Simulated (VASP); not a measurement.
## A VASP 6.6.1 single-point calculation on CaHN

INCAR

```
LASPH = .TRUE.
PREC = Accurate
LWAVE = .FALSE.
SIGMA = 0.5
ISIF = 2
LCHARG = .FALSE.
ISPIN = 2
GGA = PE
EDIFF = 1E-7
NBANDS = 48
NELM = 120
LREAL = .FALSE.
NSW = 0
ENCUT = 520
ISMEAR = -5
MAGMOM = 3 -3 -3
IBRION = -1
```

KPOINTS

```
KPOINTS created by Atomic Simulation Environment
0
Gamma
10 10 10
0 0 0
```

POSCAR

```
Ca H  N
 1.0000000000000000
    -1.7612453025999999    1.6964314755000001    2.8289453934000002
     1.7612453025999999   -1.6964314755000001    2.8289453934000002
     1.7612453025999999    1.6964314755000001   -2.8289453934000002
 Ca  H   N
   1   1   1
Cartesian
  0.0000000000000000 -0.0000000000000000  0.2967939936294464
 -0.0000000000000000 -0.0000000000000001  3.6193725786276385
  0.0000000000000000  0.0000000000000001  2.5904134904537011
```

The recommended PBE PAW datasets give the neutral cell 16 valence electrons.

Command

```
mpirun -np 1 vasp_std
```

Q: How does this run end, and what does it give?

A: It converged. Results: pressure 5.3 GPa; largest force 0.29 eV/Å; magnetic moment of the cell 0.00 μB.

OSZICAR

```
N       E                     dE             d eps       ncg     rms          rms(c)
DAV:   1     0.161180872409E+03    0.16118E+03   -0.50815E+03 32832   0.311E+02
DAV:   2     0.158047492778E+02   -0.14538E+03   -0.13143E+03 37032   0.132E+02
DAV:   3     0.828062393614E+01   -0.75241E+01   -0.73493E+01 43784   0.287E+01
DAV:   4     0.817563136289E+01   -0.10499E+00   -0.10485E+00 38200   0.330E+00
DAV:   5     0.817544568261E+01   -0.18568E-03   -0.18557E-03 38704   0.136E-01    0.251E+01
DAV:   6    -0.150605185097E+02   -0.23236E+02   -0.50489E+00 40448   0.121E+01    0.739E+00
DAV:   7    -0.158827804045E+02   -0.82226E+00   -0.22996E+00 38168   0.404E+00    0.330E+00
DAV:   8    -0.158035608940E+02    0.79220E-01   -0.76528E-02 39264   0.123E+00    0.172E+00
DAV:   9    -0.158202595222E+02   -0.16699E-01   -0.40877E-02 41304   0.751E-01    0.587E-01
DAV:  10    -0.158193740939E+02    0.88543E-03   -0.32088E-03 38040   0.220E-01    0.286E-01
DAV:  11    -0.158190172938E+02    0.35680E-03   -0.49026E-04 38992   0.116E-01    0.133E-01
DAV:  12    -0.158192984348E+02   -0.28114E-03   -0.24362E-04 38408   0.542E-02    0.423E-02
DAV:  13    -0.158193298075E+02   -0.31373E-04   -0.18770E-05 39616   0.164E-02    0.255E-02
DAV:  14    -0.158193390707E+02   -0.92632E-05   -0.38535E-06 38096   0.770E-03    0.705E-03
DAV:  15    -0.158193403810E+02   -0.13104E-05   -0.76012E-07 40056   0.319E-03    0.318E-03
DAV:  16    -0.158193406185E+02   -0.23744E-06   -0.96671E-08 38840   0.115E-03    0.152E-03
DAV:  17    -0.158193406725E+02   -0.53999E-07   -0.19348E-08 36960   0.541E-04
   1 F= -.15819341E+02 E0= -.15819341E+02  d E =0.000000E+00  mag=    -0.0000
```

On sound settings PBE gives a gap of 2.19 eV on its mesh and a pressure of 5.3 GPa for the intended cell.

Run time: the VASP run behind this (3 atoms in its input) took 7.7 min on one MPI rank of Intel Xeon Platinum 8488C. The host was shared with other jobs.
